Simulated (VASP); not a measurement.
# YbAl2Ge2 (P-3m1) in VASP: a series of runs

The runs below take YbAl2Ge2 through single point, with PBEsol.

Everything below comes from runs of VASP 6.6.1. Logs are shortened: lines on timing, memory, paths and dates and some standing lists are left out, and cuts for length are marked.

## 1. The cell of the first run

The structure is trigonal, space group P-3m1 (No. 164). The conventional cell has a = 4.288 Å, b = 4.288 Å, c = 7.253 Å, α = 90.00°, β = 90.00°, γ = 120.00°. Yb (site symmetry -3m) has 6 Ge at 3.11 Å and 6 Al at 3.64 Å within 4.1 Å. Within 3.4 Å of Al (site symmetry 3m) lie 4 Ge at 2.60 to 2.71 Å and 3 Al at 3.13 Å. Within 3.4 Å of Ge (site symmetry 3m) lie 4 Al at 2.60 to 2.71 Å and 3 Yb at 3.11 Å.

## 2. Single point, PBEsol

INCAR reads:

```
SYSTEM = YbAl2Ge2
  PREC = Accurate
  ENCUT = 520
  EDIFF = 1E-6
  ISMEAR = -1
  SIGMA = 0.1
  LREAL = .False.
  LASPH = .True.
  NELM = 60
  ALGO = Normal
  ISIF = 2
  LWAVE = .False.
  LCHARG = .False.
  GGA = PS
  NBANDS = 37
```

KPOINTS reads:

```
Automatic mesh
0
Gamma
  6 6 4
  0 0 0
```

POSCAR reads:

```
YbAl2Ge2
1.0
    4.2875936887      0.0000000000      0.0000000000
   -2.1437968443      3.7131648889      0.0000000000
    0.0000000000      0.0000000000      7.2526919802
Yb Al Ge
1 2 2
Direct
    0.0000000000      0.0000000000      0.0000000000
    0.3333333333      0.6666666667      0.6323000000
    0.6666666667      0.3333333333      0.3677000000
    0.3333333333      0.6666666667      0.2585000000
    0.6666666667      0.3333333333      0.7415000000
```

Potentials or basis: VASP PAW PBE potentials, release 64 (Yb, Al, Ge_d).

Started as:

```sh
> cat potpaw_PBE.64/Yb/POTCAR potpaw_PBE.64/Al/POTCAR potpaw_PBE.64/Ge_d/POTCAR > POTCAR
> mpirun -np 1 vasp_std > vasp.out
```

OUTCAR:

```text
SYSTEM = YbAl2Ge2
   PREC = Accurate
   ENCUT = 520
   EDIFF = 1E-6
   ISMEAR = -1
   LREAL = .False.
   LASPH = .True.
   NELM = 60
   ISIF = 2
   GGA = PS

 ion  position               nearest neighbor table
   1  0.000  0.000  0.000-   4 3.11   5 3.11   5 3.11   4 3.11   5 3.11   4 3.11
   2  0.333  0.667  0.632-   5 2.60   5 2.60   5 2.60   4 2.71   3 3.13   3 3.13   3 3.13
   3  0.667  0.333  0.368-   4 2.60   4 2.60   4 2.60   5 2.71   2 3.13   2 3.13   2 3.13
   4  0.333  0.667  0.258-   3 2.60   3 2.60   3 2.60   2 2.71   1 3.11   1 3.11   1 3.11
   5  0.667  0.333  0.742-   2 2.60   2 2.60   2 2.60   3 2.71   1 3.11   1 3.11   1 3.11

  LATTYP: Found a hexagonal cell.
 ALAT       =     4.2875936887
 C/A-ratio  =     1.6915530031

  Lattice vectors:

 A1 = (   4.2875936887,   0.0000000000,   0.0000000000)
 A2 = (  -2.1437968443,   3.7131648889,   0.0000000000)
 A3 = (   0.0000000000,   0.0000000000,   7.2526919802)

Analysis of symmetry for initial positions (statically):
=====================================================================
 Subroutine PRICEL returns:
 Original cell was already a primitive cell.

 Routine SETGRP: Setting up the symmetry group for a
 hexagonal supercell.

 Subroutine GETGRP returns: Found 12 space group operations
 (whereof 12 operations were pure point group operations)
 out of a pool of 24 trial point group operations.

The static configuration has the point symmetry D_3d.

Analysis of symmetry for dynamics (positions and initial velocities):
=====================================================================
 Subroutine PRICEL returns:
 Original cell was already a primitive cell.

 Routine SETGRP: Setting up the symmetry group for a
 hexagonal supercell.

 Subroutine GETGRP returns: Found 12 space group operations
 (whereof 12 operations were pure point group operations)
 out of a pool of 24 trial point group operations.

The dynamic configuration has the point symmetry D_3d.

 Subroutine INISYM returns: Found 12 space group operations
 (whereof 12 operations are pure point group operations),
 and found     1 'primitive' translations

----------------------------------------------------------------------------------------

                                     Primitive cell

  volume of cell :     115.4668

  direct lattice vectors                    reciprocal lattice vectors
     4.287593689  0.000000000  0.000000000     0.233231055  0.134656019  0.000000000
    -2.143796844  3.713164889  0.000000000     0.000000000  0.269312037  0.000000000
     0.000000000  0.000000000  7.252691980     0.000000000  0.000000000  0.137879839

  length of vectors
     4.287593689  4.287593544  7.252691980     0.269312028  0.269312037  0.137879839

  position of ions in fractional coordinates (direct lattice)
     0.000000000  0.000000000  0.000000000
     0.333333333  0.666666667  0.632300000
     0.666666667  0.333333333  0.367700000
     0.333333333  0.666666667  0.258500000
     0.666666667  0.333333333  0.741500000

  ion indices of the primitive-cell ions
   primitive index   ion index
                 1           1
                 2           2
                 3           3
                 4           4
                 5           5

----------------------------------------------------------------------------------------

 KPOINTS: Automatic mesh

Automatic generation of k-mesh.
 Grid dimensions read from file:
 generate k-points for:    6    6    4

 Generating k-lattice:

  Cartesian coordinates                     Fractional coordinates (reciprocal lattice)
     0.038871843  0.022442670  0.000000000     0.166666667 -0.000000000  0.000000000
     0.000000000  0.044885340  0.000000000     0.000000000  0.166666667  0.000000000
     0.000000000  0.000000000  0.034469960     0.000000000  0.000000000  0.250000000

  Length of vectors
     0.044885338  0.044885340  0.034469960

  Shift w.r.t. Gamma in fractional coordinates (k-lattice)
     0.000000000  0.000000000  0.000000000

 Subroutine IBZKPT returns following result:
 ===========================================

 Found     24 irreducible k-points:

 Following reciprocal coordinates:
            Coordinates               Weight
  0.000000  0.000000  0.000000      1.000000
  0.166667  0.000000  0.000000      6.000000
  0.333333 -0.000000  0.000000      6.000000
  0.500000 -0.000000  0.000000      3.000000
  0.166667  0.166667  0.000000      6.000000
  0.333333  0.166667  0.000000     12.000000
[... 16 lines left out ...]
  0.333333  0.166667  0.500000     12.000000
  0.333333  0.333333  0.500000      2.000000
   k-points           NKPTS =     24   k-points in BZ     NKDIM =     24   number of bands    NBANDS=     37
   number of dos      NEDOS =    301   number of ions     NIONS =      5
   total plane-waves  NPLWV =  55296
   dimension x,y,z NGX =    32 NGY =   32 NGZ =   54
   dimension x,y,z NGXF=    64 NGYF=   64 NGZF=  108
   ions per type =               1   2   2
   NGX,Y,Z   is equivalent  to a cutoff of  12.41, 12.41, 12.38 a.u.
   NGXF,Y,Z  is equivalent  to a cutoff of  24.82, 24.82, 24.76 a.u.
 SYSTEM =  YbAl2Ge2
   PREC   = accura    normal or accurate (medium, high low for compatibility)
   ISTART =      0    job   : 0-new  1-cont  2-samecut
   ICHARG =      2    charge: 1-file 2-atom 10-const
   ISPIN  =      1    spin polarized calculation?
   LNONCOLLINEAR =      F non collinear calculations
   LSORBIT =      F    spin-orbit coupling
   LASPH  =      T    aspherical Exc in radial PAW
   ENCUT  =  520.0 eV  38.22 Ry    6.18 a.u.   7.97  7.97 13.49*2*pi/ulx,y,z
   NELM   =     60;   NELMIN=  2; NELMDL= -5     # of ELM steps
   EDIFF  = 0.1E-05   stopping-criterion for ELM
   LREAL  =      F    real-space projection
   EDIFFG = 0.1E-04   stopping-criterion for IOM
   NSW    =      0    number of steps for IOM
   IBRION =     -1    ionic relax: 0-MD 1-quasi-New 2-CG
   NFREE  =      0    steps in history (QN), initial steepest desc. (CG)
   ISIF   =      2    stress and relaxation
   ISYM   =      2    0-nonsym 1-usesym 2-fastsym
   POTIM  = 0.5000    time-step for ionic-motion
   TEBEG  =    0.0;   TEEND  =   0.0 temperature during run
   PSTRESS=    0.0 pullay stress
   NELECT =      58.0000    total number of electrons
   NUPDOWN=      -1.0000    fix difference up-down
   EMIN   =  10.00;   EMAX   =-10.00  energy-range for DOS
   EFERMI =   0.00;   METHOD = LEGACY
   ISMEAR =    -1;   SIGMA  =   0.10  broadening in eV -4-tet -1-fermi 0-gaus
   EFERMI_NEDOS =   21; number of points for ismear=-14 and -15
   IALGO  =     38    algorithm
   IMIX   =      4    mixing-type and parameters
     AMIX     =   0.40;   BMIX     =  1.00
     AMIX_MAG =   1.60;   BMIX_MAG =  1.00
  volume/ion in A,a.u.               =      23.09       155.84
  Fermi-wavevector in a.u.,A,eV,Ry     =   1.301363  2.459220 23.042089  1.693546
  Thomas-Fermi vector in A             =   2.432502
   LORBIT       =      0    0 simple, 1 ext, 2 COOP (PROOUT), +10 PAW based schemes
   GGA     = PS    functional components
   LHFCALC =     F    Hartree Fock is set to
   AEXX    =    0.0000 exact exchange contribution
   IVDW    =     0    specifies the selected vdW correction
   LEPSILON=     F    determine dielectric tensor
   LRPA    =     F    only Hartree local field effects (RPA)
 non-spin polarized calculation
  energy-cutoff  :      520.00
  volume of cell :      115.47
 maximum number of plane-waves:      3138
   NGX = 15   NGY = 15   NGZ = 27

 number of electron      57.9999970 magnetization

 Free energy of the ion-electron system (eV)
  ---------------------------------------------------
  ext. energy  EPLUGINS =         0.00000000
  ---------------------------------------------------
  free energy    TOTEN  =       -23.86463766 eV

  energy without entropy =      -23.74880760  energy(sigma->0) =      -23.80672263

 E-fermi :   4.4753     XC(G=0):  -9.9824

 val. band max:        4.4456284110   @ k =   0.0000   0.0000   0.2500
 cond. band min:       4.5244225164   @ k =   0.3333  -0.0000   0.2500
 fundamental gap:      0.0787941054
 Fermi energy:         4.4753284672

 k-point     1 :       0.0000    0.0000    0.0000
  band No.  band energies     occupation
      1     -47.2964      2.00000
      2     -19.6682      2.00000
      3     -19.6682      2.00000
      4     -19.6503      2.00000
      5     -19.5535      2.00000
      6     -19.5535      2.00000
[... 29 lines left out ...]
     36       7.2015      0.00000
     37       7.2235      0.00000

 k-point     2 :       0.1667    0.0000    0.0000
  band No.  band energies     occupation
      1     -47.2961      2.00000
      2     -19.6721      2.00000
      3     -19.6706      2.00000
      4     -19.6627      2.00000
      5     -19.5527      2.00000
      6     -19.5483      2.00000
[... 29 lines left out ...]
     36       7.5821      0.00000
     37       8.3852      0.00000

 k-point     3 :       0.3333   -0.0000    0.0000
  band No.  band energies     occupation
      1     -47.2955      2.00000
      2     -19.6939      2.00000
      3     -19.6755      2.00000
      4     -19.6632      2.00000
      5     -19.5510      2.00000
      6     -19.5465      2.00000
[... 29 lines left out ...]
     36       9.0122      0.00000
     37       9.5623      0.00000

 k-point     4 :       0.5000   -0.0000    0.0000
  band No.  band energies     occupation
      1     -47.2952      2.00000
      2     -19.7038      2.00000
      3     -19.6781      2.00000
      4     -19.6615      2.00000
      5     -19.5541      2.00000
      6     -19.5501      2.00000
[... 29 lines left out ...]
     36       8.8241      0.00000
     37       9.1042      0.00000
[... 683 lines left out ...]
      1     -47.2956      2.00000
      2     -19.6872      2.00000
      3     -19.6702      2.00000
      4     -19.6696      2.00000
      5     -19.5530      2.00000
      6     -19.5455      2.00000
[... 29 lines left out ...]
     36       8.2847      0.00000
     37       9.0341      0.00000

 k-point    23 :       0.3333    0.1667    0.5000
  band No.  band energies     occupation
      1     -47.2952      2.00000
      2     -19.7008      2.00000
      3     -19.6764      2.00000
      4     -19.6688      2.00000
      5     -19.5530      2.00000
      6     -19.5455      2.00000
[... 29 lines left out ...]
     36       9.0945      0.00000
     37       9.2893      0.00000

 k-point    24 :       0.3333    0.3333    0.5000
  band No.  band energies     occupation
      1     -47.2950      2.00000
      2     -19.7017      2.00000
      3     -19.6763      2.00000
      4     -19.6763      2.00000
      5     -19.5508      2.00000
      6     -19.5444      2.00000
[... 29 lines left out ...]
     36       9.1009      0.00000
     37       9.3099      0.00000

------------------------ aborting loop because EDIFF is reached ----------------------------------------

  FORCE on cell =-STRESS in cart. coord.  units (eV):
  Direction    XX          YY          ZZ          XY          YZ          ZX
  --------------------------------------------------------------------------------------
  -------------------------------------------------------------------------------------
  Total       -4.5662718     -4.5662714     -6.5822488     -0.0000000      0.0000000     -0.0000000
  in kB      -63.3600113    -63.3600056    -91.3330134     -0.0000000      0.0000000     -0.0000000
  external PRESSURE =     -72.6843434 kB  Pullay stress =       0.0000000 kB

 VOLUME and BASIS-vectors are now :
 -----------------------------------------------------------------------------
  energy-cutoff  :      520.00
  volume of cell :      115.47
      direct lattice vectors                 reciprocal lattice vectors
     4.287593689  0.000000000  0.000000000     0.233231055  0.134656019  0.000000000
    -2.143796844  3.713164889  0.000000000     0.000000000  0.269312037  0.000000000
     0.000000000  0.000000000  7.252691980     0.000000000  0.000000000  0.137879839

 POSITION                                       TOTAL-FORCE (eV/Angst)
 -----------------------------------------------------------------------------------
      0.00000      0.00000      0.00000         0.000000     -0.000000      0.000000
     -0.00000      2.47544      4.58588        -0.000000      0.000000     -0.011199
      2.14380      1.23772      2.66681         0.000000     -0.000000      0.011199
     -0.00000      2.47544      1.87482         0.000000     -0.000000      0.095929
      2.14380      1.23772      5.37787        -0.000000      0.000000     -0.095929
 -----------------------------------------------------------------------------------
    total drift:                                0.000000     -0.000000      0.000000

  FREE ENERGIE OF THE ION-ELECTRON SYSTEM (eV)
  ---------------------------------------------------
  free  energy   TOTEN  =       -23.8646376562 eV

  energy  without entropy=      -23.7488076048  energy(sigma->0) =      -23.80672263
```

Run time: 3.4 min. Hardware: 1 thread of Intel Xeon Platinum 8488C (Sapphire Rapids), shared host; peak memory 0.29 GiB.

Results:

```yaml
Free_energy: -23.8646 eV
Pressure: -7.3 GPa
Largest_force: 0.096 eV/Å
Band_gap_on_the_k_mesh: zero (bands 29 and 30 overlap by 0.78 eV)
```

Forces in eV/Å, atoms in the order of the input:
```
Yb   0.000  0.000  0.000
Al   0.000  0.000 -0.011
Al   0.000  0.000  0.011
Ge   0.000  0.000  0.096
Ge   0.000  0.000 -0.096
```

Levels at points of the mesh, in eV from the Fermi level:
```csv
k point,band 25,band 26,band 27,band 28,band 29,band 30,band 31,band 32,band 33,band 34
"(0.00, 0.00, 0.00)",-0.48,-0.44,-0.22,0.35,0.35,0.63,1.12,1.54,2.01,2.01
"(0.50, 0.00, 0.00)",-0.49,-0.47,-0.47,-0.45,-0.44,-0.43,1.87,2.15,3.44,3.79
"(0.00, 0.00, 0.50)",-0.48,-0.46,-0.44,-0.35,-0.35,-0.10,1.42,1.76,1.76,3.54
"(0.50, 0.00, 0.50)",-0.47,-0.47,-0.47,-0.40,-0.33,0.27,0.45,1.12,1.24,2.81
```

Caveat: the cell stands under tension; the PAW data sets were made with another functional, which shifts forces and pressure a little; spin-orbit coupling is left out, which moves the levels of the heavy elements.

## 3. Single point, PBEsol

This run uses another cell than the first one, of 23.95 Å³/atom.

INCAR reads:

```
SYSTEM = YbAl2Ge2
PREC = Accurate
ENCUT = 520
EDIFF = 1E-6
ISMEAR = -1
SIGMA = 0.1
LREAL = .FALSE.
LASPH = .TRUE.
NELM = 80
ALGO = Normal
ISIF = 2
LWAVE = .FALSE.
LCHARG = .FALSE.
GGA = PS
NBANDS = 37
```

KPOINTS reads:

```
regular mesh
0
G
  6 6 4
  0 0 0
```

Edit POSCAR of step 2 so:

```diff
@@ -2,5 +2,5 @@
 1.0
-    4.2875936887      0.0000000000      0.0000000000
-   -2.1437968443      3.7131648889      0.0000000000
-    0.0000000000      0.0000000000      7.2526919802
+    4.3398865703      0.0000000000      0.0000000000
+   -2.1699432852      3.7584518508      0.0000000000
+    0.0000000000      0.0000000000      7.3411481612
 Yb Al Ge
```

Potentials or basis: VASP PAW PBE potentials, release 64 (Yb, Al, Ge_d).

Started as:

```sh
> cat potpaw_PBE.64/Yb/POTCAR potpaw_PBE.64/Al/POTCAR potpaw_PBE.64/Ge_d/POTCAR > POTCAR
> mpirun -np 1 vasp_std > vasp.out
```

Run time: 3.6 min. Hardware: 1 thread of Intel Xeon Platinum 8488C (Sapphire Rapids), shared host; peak memory 0.3 GiB.

Results (log left out):

```
Free energy            : -23.6792 eV
Pressure               : -8.6 GPa
Largest force          : 0.178 eV/Å
Band gap on the k mesh : zero (bands 29 and 30 overlap by 0.75 eV)
```

Forces on the atoms (eV/Å):
```
Yb   0.000  0.000  0.000
Al   0.000  0.000 -0.020
Al   0.000  0.000  0.020
Ge   0.000  0.000  0.178
Ge   0.000  0.000 -0.178
```

Stress tensor (GPa, compression positive):
```
 -7.81   0.00   0.00
  0.00  -7.81   0.00
  0.00   0.00 -10.19
```

Levels at points of the mesh, in eV from the Fermi level:
```tsv
k point	band 25	band 26	band 27	band 28	band 29	band 30	band 31	band 32	band 33	band 34
(0.00, 0.00, 0.00)	-0.48	-0.44	-0.30	0.33	0.33	0.57	0.98	1.46	2.00	2.00
(0.50, 0.00, 0.00)	-0.49	-0.47	-0.47	-0.45	-0.43	-0.42	1.83	2.06	3.39	3.73
(0.00, 0.00, 0.50)	-0.48	-0.46	-0.44	-0.35	-0.35	-0.25	1.28	1.78	1.78	3.45
(0.50, 0.00, 0.50)	-0.47	-0.47	-0.47	-0.40	-0.33	0.33	0.44	0.99	1.19	2.80
```

Caveat: the cell stands under tension; the PAW data sets were made with another functional, which shifts forces and pressure a little; spin-orbit coupling is left out, which moves the levels of the heavy elements. Spin polarisation is off, so any magnetic state and its effect on volume and gap are missing.

The gap in the log of VASP goes by the Fermi energy; the results here count the filled bands.